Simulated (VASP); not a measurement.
# Vibrations of Te4Pt3 at several levels of theory, part 2 of 3

How much do the zone-centre frequencies of Te4Pt3 depend on the functional? The starting structure is a measured crystal structure from the Crystallography Open Database.

VASP 6.6.1.

## Step 2: Modes with LDA (continued)

Level of this step: LDA; plane waves and PAW (Pt, Te) (VASP).

Parts of OUTCAR (step 2):

```text
ion  position               nearest neighbor table
   1  0.146  0.292  0.439-   6 2.59   6 2.59   6 2.59   2 2.70   2 2.70   2 2.70   7 3.49   7 3.49
                             7 3.49
   2  0.854  0.708  0.561-   7 2.59   7 2.59   7 2.59   1 2.70   1 2.70   1 2.70   6 3.49   6 3.49
                             6 3.49
   3  0.000  0.000  0.000-   4 2.67   5 2.67   5 2.67   4 2.67   4 2.67   5 2.67
   4  0.294  0.588  0.883-   3 2.67   3 2.67   3 2.67   7 3.41   7 3.41   7 3.41   5 3.56   5 3.56
                             5 3.56
   5  0.706  0.412  0.117-   3 2.67   3 2.67   3 2.67   6 3.41   6 3.41   6 3.41   4 3.56   4 3.56
                             4 3.56
   6  0.445  0.890  0.334-   1 2.59   1 2.59   1 2.59   5 3.41   5 3.41   5 3.41   2 3.49   2 3.49
                             2 3.49
   7  0.555  0.110  0.666-   2 2.59   2 2.59   2 2.59   4 3.41   4 3.41   4 3.41   1 3.49   1 3.49
                             1 3.49

  LATTYP: Found a trigonal (rhomboedric) cell.
 ALAT       =    11.8457660965
 COS(alpha) =     0.9437940136

 Subroutine GETGRP returns: Found 12 space group operations
 (whereof 12 operations were pure point group operations)

The static configuration has the point symmetry D_3d.

 Found     65 irreducible k-points:

   k-points           NKPTS =     65   k-points in BZ     NKDIM =     65   number of bands    NBANDS=     34

   dimension x,y,z NGX =    28 NGY =   28 NGZ =   84
   dimension x,y,z NGXF=    56 NGYF=   56 NGZF=  168

   ENCUT  =  450.0 eV  33.07 Ry    5.75 a.u.   6.87  6.87 20.49*2*pi/ulx,y,z

   NELECT =      54.0000    total number of electrons

 k-points in reciprocal lattice and weights: Automatic mesh
   0.00000000  0.00000000  0.00000000       0.002
   0.12500000  0.00000000  0.00000000       0.012
   0.25000000  0.00000000  0.00000000       0.012
   0.37500000  0.00000000  0.00000000       0.012
   0.50000000  0.00000000  0.00000000       0.006
   0.00000000  0.12500000  0.00000000       0.012
   0.12500000  0.12500000  0.00000000       0.023
   0.25000000  0.12500000 -0.00000000       0.023
   0.37500000  0.12500000  0.00000000       0.023
[...]
0.12500000  0.12500000  0.37500000       0.012
   0.00000000  0.00000000  0.50000000       0.002

 average (electrostatic) potential at core
       1 -65.3533       2 -65.3391       3 -65.9320       4 -86.9402       5 -86.9363
       6 -86.9495       7 -86.9450

 E-fermi :   8.7991

 k-point     1 :       0.0000    0.0000    0.0000
  band No.  band energies     occupation
    ...
     20       6.8418      2.00000
     21       6.9821      2.00000
     22       7.1073      2.00000
     23       8.2185      2.00000
     24       8.2185      2.00000
     25       9.4363      0.00000
     26       9.4363      0.00000
     27      10.1450      0.00000
     28      10.8837      0.00000
     29      10.8837      0.00000
    ...

 k-point     2 :       0.1250    0.0000    0.0000
  band No.  band energies     occupation
    ...
     21       7.1071      2.00000
     22       7.2524      2.00000
     23       8.0106      2.00000
     24       8.1492      2.00000
     25       8.4142      2.00000
     26       9.2397      0.00000
     27       9.4918      0.00000
     28      10.0712      0.00000
     29      10.5487      0.00000
     30      10.8635      0.00000
    ...

 k-point     3 :       0.2500    0.0000    0.0000
  band No.  band energies     occupation
    ...
     23       7.2527      2.00000
     24       7.4765      2.00000
     25       7.6150      2.00000
     26       8.7783      1.44419
     27       8.7914      1.17310
     28       9.5199      0.00000
     29      10.1079      0.00000
     30      10.3531      0.00000
     31      11.1451      0.00000
     32      11.7881      0.00000
    ...

  Total        0.1739958      0.1739958      0.1585674     -0.0000000      0.0000000     -0.0000000
  in kB        1.7559402      1.7559402      1.6002389     -0.0000000      0.0000000     -0.0000000
  external PRESSURE =       1.7040397 kB  Pullay stress =       0.0000000 kB

  energy-cutoff  :      450.00
  volume of cell :      158.76
      direct lattice vectors                 reciprocal lattice vectors
     3.971635992  0.000000000  0.000000000     0.251785411 -0.145368375 -0.028681945
    -1.985817996 -3.439537664  0.000000000     0.000000000 -0.290736749 -0.057363891
     0.000000000  2.293025109-11.621712880     0.000000000  0.000000000 -0.086045836

 POSITION                                       TOTAL-FORCE (eV/Angst)
 -----------------------------------------------------------------------------------
      0.00000     -0.00000     -5.09840         0.000000     -0.000000     -0.074839
      1.98582     -1.14651     -6.52331         0.000000     -0.000000     -0.015199
      0.00000      0.00000      0.00000         0.000000     -0.000000     -0.003301
      0.00000      0.00000    -10.25768        -0.000000      0.000000      0.000083
      1.98582     -1.14651     -1.36404         0.000000     -0.000000     -0.008579
      0.00000     -2.29303     -3.90179        -0.000000      0.000000      0.125338
      1.98582      1.14651     -7.73492         0.000000     -0.000000     -0.023505
 -----------------------------------------------------------------------------------
    total drift:                               -0.000000      0.000001      0.000016

  FREE ENERGIE OF THE ION-ELECTRON SYSTEM (eV)
  ---------------------------------------------------
  free  energy   TOTEN  =       -40.5071149141 eV

  energy  without entropy=      -40.5041854987  energy(sigma->0) =      -40.50565021

 Eigenvectors and eigenvalues of the dynamical matrix
 ----------------------------------------------------

   1 f  =    5.436526 THz    34.158700 2PiTHz  181.342984 cm-1    22.483654 meV
             X         Y         Z           dx          dy          dz
      0.000000 -0.000000 -5.098401    -0.281604    0.497308    0.000000
      1.985818 -1.146513 -6.523312     0.281604   -0.497308   -0.000000
      0.000000  0.000000  0.000000     0.000000    0.000000   -0.000000
      0.000000  0.000000-10.257675    -0.014785    0.026110   -0.000000
      1.985818 -1.146513 -1.364037     0.014785   -0.026110    0.000000
      0.000000 -2.293025 -3.886792     0.204642   -0.361393   -0.000000
      1.985818  1.146513 -7.734921    -0.204642    0.361393    0.000000

   2 f  =    5.436526 THz    34.158700 2PiTHz  181.342984 cm-1    22.483654 meV
             X         Y         Z           dx          dy          dz
      0.000000 -0.000000 -5.098401    -0.497308   -0.281604   -0.000000
      1.985818 -1.146513 -6.523312     0.497308    0.281604    0.000000
      0.000000  0.000000  0.000000     0.000000    0.000000   -0.000000
      0.000000  0.000000-10.257675    -0.026110   -0.014785    0.000000
      1.985818 -1.146513 -1.364037     0.026110    0.014785   -0.000000
      0.000000 -2.293025 -3.886792     0.361393    0.204642    0.000000
      1.985818  1.146513 -7.734921    -0.361393   -0.204642   -0.000000

   3 f  =    5.361362 THz    33.686431 2PiTHz  178.835787 cm-1    22.172802 meV
             X         Y         Z           dx          dy          dz
      0.000000 -0.000000 -5.098401     0.020484   -0.036175    0.000000
      1.985818 -1.146513 -6.523312     0.020484   -0.036175    0.000000
      0.000000  0.000000  0.000000     0.366090   -0.646506   -0.000000
      0.000000  0.000000-10.257675    -0.231429    0.408698    0.000000
      1.985818 -1.146513 -1.364037    -0.231429    0.408698    0.000000
      0.000000 -2.293025 -3.886792    -0.020210    0.035691   -0.000000
      1.985818  1.146513 -7.734921    -0.020210    0.035691   -0.000000

   4 f  =    5.361362 THz    33.686431 2PiTHz  178.835787 cm-1    22.172802 meV
             X         Y         Z           dx          dy          dz
      0.000000 -0.000000 -5.098401    -0.036175   -0.020484    0.000000
      1.985818 -1.146513 -6.523312    -0.036175   -0.020484    0.000000
      0.000000  0.000000  0.000000    -0.646506   -0.366090   -0.000000
      0.000000  0.000000-10.257675     0.408698    0.231429    0.000000
      1.985818 -1.146513 -1.364037     0.408698    0.231429    0.000000
      0.000000 -2.293025 -3.886792     0.035691    0.020210   -0.000000
      1.985818  1.146513 -7.734921     0.035691    0.020210   -0.000000

   5 f  =    5.136169 THz    32.271500 2PiTHz  171.324150 cm-1    21.241478 meV
             X         Y         Z           dx          dy          dz
      0.000000 -0.000000 -5.098401     0.000000   -0.000000   -0.013842
      1.985818 -1.146513 -6.523312     0.000000   -0.000000   -0.013842
      0.000000  0.000000  0.000000     0.000000   -0.000000    0.745221
      0.000000  0.000000-10.257675    -0.000000    0.000000   -0.470534
      1.985818 -1.146513 -1.364037    -0.000000    0.000000   -0.470534
      0.000000 -2.293025 -3.886792    -0.000000    0.000000    0.027012
      1.985818  1.146513 -7.734921    -0.000000    0.000000    0.027012

   6 f  =    5.066162 THz    31.831636 2PiTHz  168.988984 cm-1    20.951954 meV
             X         Y         Z           dx          dy          dz
      0.000000 -0.000000 -5.098401     0.000000   -0.000000    0.509356
      1.985818 -1.146513 -6.523312    -0.000000    0.000000   -0.509356
      0.000000  0.000000  0.000000     0.000000    0.000000   -0.000000
      0.000000  0.000000-10.257675     0.000000   -0.000000   -0.047333
      1.985818 -1.146513 -1.364037    -0.000000    0.000000    0.047333
      0.000000 -2.293025 -3.886792    -0.000000    0.000000   -0.488176
      1.985818  1.146513 -7.734921     0.000000   -0.000000    0.488176

   7 f  =    4.738057 THz    29.770093 2PiTHz  158.044583 cm-1    19.595022 meV
             X         Y         Z           dx          dy          dz
      0.000000 -0.000000 -5.098401    -0.000000    0.000000   -0.094871
      1.985818 -1.146513 -6.523312     0.000000   -0.000000    0.094871
      0.000000  0.000000  0.000000    -0.000000   -0.000000    0.000000
      0.000000  0.000000-10.257675     0.000000   -0.000000   -0.700022
      1.985818 -1.146513 -1.364037    -0.000000    0.000000    0.700022
      0.000000 -2.293025 -3.886792     0.000000   -0.000000   -0.031114
      1.985818  1.146513 -7.734921    -0.000000    0.000000    0.031114

   8 f  =    4.650415 THz    29.219419 2PiTHz  155.121146 cm-1    19.232562 meV
             X         Y         Z           dx          dy          dz
      0.000000 -0.000000 -5.098401     0.217054   -0.383312   -0.000000
      1.985818 -1.146513 -6.523312     0.217054   -0.383312   -0.000000
      0.000000  0.000000  0.000000    -0.028486    0.050306   -0.000000
      0.000000  0.000000-10.257675     0.020351   -0.035940    0.000000
      1.985818 -1.146513 -1.364037     0.020351   -0.035940    0.000000
      0.000000 -2.293025 -3.886792    -0.271047    0.478661    0.000000
      1.985818  1.146513 -7.734921    -0.271047    0.478661    0.000000

   9 f  =    4.650415 THz    29.219419 2PiTHz  155.121146 cm-1    19.232562 meV
             X         Y         Z           dx          dy          dz
      0.000000 -0.000000 -5.098401    -0.383312   -0.217054   -0.000000
      1.985818 -1.146513 -6.523312    -0.383312   -0.217054   -0.000000
      0.000000  0.000000  0.000000     0.050306    0.028486   -0.000000
      0.000000  0.000000-10.257675    -0.035940   -0.020351    0.000000
      1.985818 -1.146513 -1.364037    -0.035940   -0.020351    0.000000
      0.000000 -2.293025 -3.886792     0.478661    0.271047    0.000000
      1.985818  1.146513 -7.734921     0.478661    0.271047    0.000000

  10 f  =    4.480919 THz    28.154446 2PiTHz  149.467375 cm-1    18.531584 meV
             X         Y         Z           dx          dy          dz
      0.000000 -0.000000 -5.098401     0.000000   -0.000000    0.429738
      1.985818 -1.146513 -6.523312     0.000000   -0.000000    0.429738
      0.000000  0.000000  0.000000    -0.000000    0.000000    0.052337
      0.000000  0.000000-10.257675     0.000000   -0.000000   -0.003362
      1.985818 -1.146513 -1.364037     0.000000   -0.000000   -0.003362
      0.000000 -2.293025 -3.886792    -0.000000    0.000000   -0.560308
      1.985818  1.146513 -7.734921    -0.000000    0.000000   -0.560308

  11 f  =    3.630470 THz    22.810917 2PiTHz  121.099449 cm-1    15.014411 meV
             X         Y         Z           dx          dy          dz
      0.000000 -0.000000 -5.098401    -0.019229    0.033958    0.000000
      1.985818 -1.146513 -6.523312     0.019229   -0.033958   -0.000000
      0.000000  0.000000  0.000000    -0.000000   -0.000000   -0.000000
      0.000000  0.000000-10.257675     0.347886   -0.614365    0.000000
      1.985818 -1.146513 -1.364037    -0.347886    0.614365   -0.000000
      0.000000 -2.293025 -3.886792    -0.001326    0.002342    0.000000
      1.985818  1.146513 -7.734921     0.001326   -0.002342   -0.000000

  12 f  =    3.630470 THz    22.810917 2PiTHz  121.099449 cm-1    15.014411 meV
             X         Y         Z           dx          dy          dz
      0.000000 -0.000000 -5.098401    -0.033958   -0.019229   -0.000000
      1.985818 -1.146513 -6.523312     0.033958    0.019229    0.000000
      0.000000  0.000000  0.000000     0.000000   -0.000000    0.000000
      0.000000  0.000000-10.257675     0.614365    0.347886   -0.000000
    [... 90 further lines ...]
      1.985818 -1.146513 -1.364037     0.000000    0.000000    0.340909
      0.000000 -2.293025 -3.886792     0.000000    0.000000    0.341528
      1.985818  1.146513 -7.734921     0.000000    0.000000    0.341528

 ELASTIC MODULI CONTR FROM IONIC RELAXATION (kBar)
 Direction    XX          YY          ZZ          XY          YZ          ZX
 --------------------------------------------------------------------------------
 XX        -717.5511   -192.1625   -448.3794      0.0000   -318.8171      0.0000
 YY        -192.1625   -717.5511   -448.3794      0.0000    318.8171     -0.0000
 ZZ        -448.3794   -448.3794   -448.2917      0.0000     -0.0000      0.0000
 XY           0.0000      0.0000      0.0000   -262.6943     -0.0000   -318.8173
 YZ        -318.8171    318.8171     -0.0000     -0.0000   -408.1263      0.0000
 ZX           0.0000     -0.0000      0.0000   -318.8173      0.0000   -408.1269
 --------------------------------------------------------------------------------

 total charge
# of ion       s       p       d       tot
------------------------------------------
    1        0.693   0.604   8.161   9.458
    2        0.693   0.604   8.161   9.458
    3        0.693   0.670   8.118   9.482
    4        1.399   1.882   0.080   3.362
    5        1.399   1.882   0.080   3.362
    6        1.401   1.865   0.099   3.365
    7        1.401   1.865   0.099   3.365
--------------------------------------------------
tot          7.680   9.372  24.799  41.852

[... 3 further parts left out ...]
```

The last energy, forces, stress and levels in OUTCAR belong to the last displaced cell, not to the cell of POSCAR.

LDA: the zone-centre modes are at the top Eg (3) 181.3, Eu (3) 178.8, A2u (3) 171.3, A1g (3) 169.0 cm⁻¹, at the bottom A1g (1) 119.4, Eg (1) 91.6, A2u (1) 50.9, Eu (1) 35.8 cm⁻¹, with 4 more of the listed ones between.

## Step 3: Modes with LDA at the measured cell

The atoms were first relaxed in the fixed cell, in a run that isn't shown.

Contents of INCAR:

```
SYSTEM = Te4Pt3
PREC = Accurate
ENCUT = 450
EDIFF = 1E-08
NELM = 100
ISMEAR = 0
SIGMA = 0.05
LREAL = .FALSE.
ALGO = Normal
GGA = CA
NBANDS = 34
LASPH = .TRUE.
LORBIT = 11
LWAVE = .FALSE.
LCHARG = .FALSE.
KPAR = 8
IBRION = 6
NFREE = 2
POTIM = 0.015
NSW = 1
ISIF = 2
```

Contents of POSCAR:

```
Te4Pt3
1.0
    3.9880000000      0.0000000000      0.0000000000
   -1.9940000000     -3.4537093103      0.0000000000
    0.0000000000      2.3024728735    -11.7966666667
Pt Te
3 4
Direct
    0.1464714594      0.2929429188      0.4394143782
    0.8535285406      0.7070570812      0.5605856218
    0.0000000000      0.0000000000      0.0000000000
    0.2948113776      0.5896227552      0.8844341328
    0.7051886224      0.4103772448      0.1155658672
    0.4456373578      0.8912747156      0.3369120734
    0.5543626422      0.1087252844      0.6630879266
```

Contents of KPOINTS:

```
Automatic mesh
0
Gamma
8 8 8
0 0 0
```

Potentials, in the order of the species: Pt and Te (LDA family, release 64).

Run with:

```console
> mpirun -np 8 vasp_std
```

What it wrote:

```text
[banner, memory and clock lines left out]
running    8 mpi-ranks, on    1 nodes
[...]
[... a notice as in an earlier step ...]

 LDA part: xc-table for (Slater(with rela. corr.)+CA(PZ))
 , standard interpolation
 POSCAR, INCAR and KPOINTS ok, starting setup
[...]
entering main loop
       N       E                     dE             d eps       ncg     rms          rms(c)
DAV:   1     0.273996661261E+03    0.27400E+03   -0.21448E+04  4436   0.123E+03
DAV:   2    -0.252305283806E+02   -0.29923E+03   -0.28944E+03  5314   0.240E+02
DAV:   3    -0.414395213395E+02   -0.16209E+02   -0.15887E+02  5412   0.545E+01
DAV:   4    -0.417515058824E+02   -0.31198E+00   -0.31053E+00  5374   0.830E+00
[...]
DAV:  15    -0.404898876652E+02    0.84329E-07   -0.53306E-07  5156   0.465E-03    0.300E-03
DAV:  16    -0.404898876521E+02    0.13081E-07   -0.66721E-08  4642   0.182E-03    0.208E-03
DAV:  17    -0.404898876467E+02    0.53969E-08   -0.26782E-08  3068   0.989E-04
   1 F= -.40489888E+02 E0= -.40488382E+02  d E =-.301091E-02
[... from here on, the cycles between the ionic steps are left out ...]
   2 F= -.40488569E+02 E0= -.40487071E+02  d E =-.299608E-02
   3 F= -.40488569E+02 E0= -.40487071E+02  d E =-.299605E-02
   4 F= -.40488667E+02 E0= -.40487114E+02  d E =-.310621E-02
   5 F= -.40488711E+02 E0= -.40487252E+02  d E =-.291949E-02
   6 F= -.40488473E+02 E0= -.40486967E+02  d E =-.301213E-02
   7 F= -.40488473E+02 E0= -.40486967E+02  d E =-.301212E-02
   8 F= -.40488542E+02 E0= -.40487036E+02  d E =-.301196E-02
   9 F= -.40488542E+02 E0= -.40487036E+02  d E =-.301196E-02
  10 F= -.40489142E+02 E0= -.40487632E+02  d E =-.302021E-02
  11 F= -.40489142E+02 E0= -.40487632E+02  d E =-.302026E-02
  12 F= -.40488937E+02 E0= -.40487451E+02  d E =-.297265E-02
  13 F= -.40488877E+02 E0= -.40487349E+02  d E =-.305600E-02
  14 F= -.40489088E+02 E0= -.40487583E+02  d E =-.300900E-02
  15 F= -.40489088E+02 E0= -.40487583E+02  d E =-.300901E-02
  16 F= -.40489019E+02 E0= -.40487558E+02  d E =-.292284E-02
  17 F= -.40488987E+02 E0= -.40487437E+02  d E =-.309953E-02
 Finite differences progress:
  Degree of freedom:   8/  8
  Displacement:        2/  2
  Total:              16/ 16
```

Run time: 15 min. Hardware: 8 MPI ranks of AMD EPYC 7R43, shared host; peak memory 12 GiB; 2 h of CPU time.

OUTCAR, selected parts (step 3):

```text
  Total       -1.4644339     -1.4644339     -1.3235703      0.0000000     -0.0000000      0.0000000
  in kB      -14.4404300    -14.4404300    -13.0514082      0.0000000     -0.0000000      0.0000000
  external PRESSURE =     -13.9774227 kB  Pullay stress =       0.0000000 kB

 POSITION                                       TOTAL-FORCE (eV/Angst)
 -----------------------------------------------------------------------------------
     -0.00000     -0.00000     -5.18362         0.000000     -0.000000     -0.076455
      1.99400     -1.15124     -6.61304         0.000000     -0.000000     -0.011274
      0.00000      0.00000      0.00000         0.000000     -0.000000     -0.001573
      0.00000     -0.00000    -10.43337         0.000000      0.000000      0.001475
      1.99400     -1.15124     -1.36329         0.000000     -0.000000     -0.007303
      0.00000     -2.30247     -3.98944        -0.000000      0.000000      0.119574
      1.99400      1.15124     -7.82223        -0.000000     -0.000000     -0.024444
 -----------------------------------------------------------------------------------
    total drift:                                0.000000     -0.000000      0.000031

  FREE ENERGIE OF THE ION-ELECTRON SYSTEM (eV)
  ---------------------------------------------------
  free  energy   TOTEN  =       -40.4889869786 eV

  energy  without entropy=      -40.4858874530  energy(sigma->0) =      -40.48743722

[... 1 part as in an earlier step ...]

[... 2 further parts left out ...]
[key lines of the parts left out:]
E-fermi :   8.4728
```

The last energy, forces and stress in OUTCAR belong to the last displaced cell, not to that of POSCAR.

With LDA at the measured cell the modes are at the top Eg (3) 177.3, Eu (3) 176.1 cm⁻¹, at the bottom A2u (1) 42.9, Eu (1) 31.6 cm⁻¹, with 8 more of the listed ones between; the largest shift is -8.0 cm⁻¹, in A2u (1), from LDA.

(Part 2 of 3 ends here.)

[Lines on the potential files, build, host, timing and source positions are cut from VASP's logs without a mark.]

[Logs are printed without paths, hosts, clocks, repeated set-up lines and the standing remarks that a program may print on its own settings, such as how far it seeks lower states.]

[Hosts, paths, dates, database ids (printed as entryN), source tags and the programs' standing remarks are cut or masked in the printed files.]
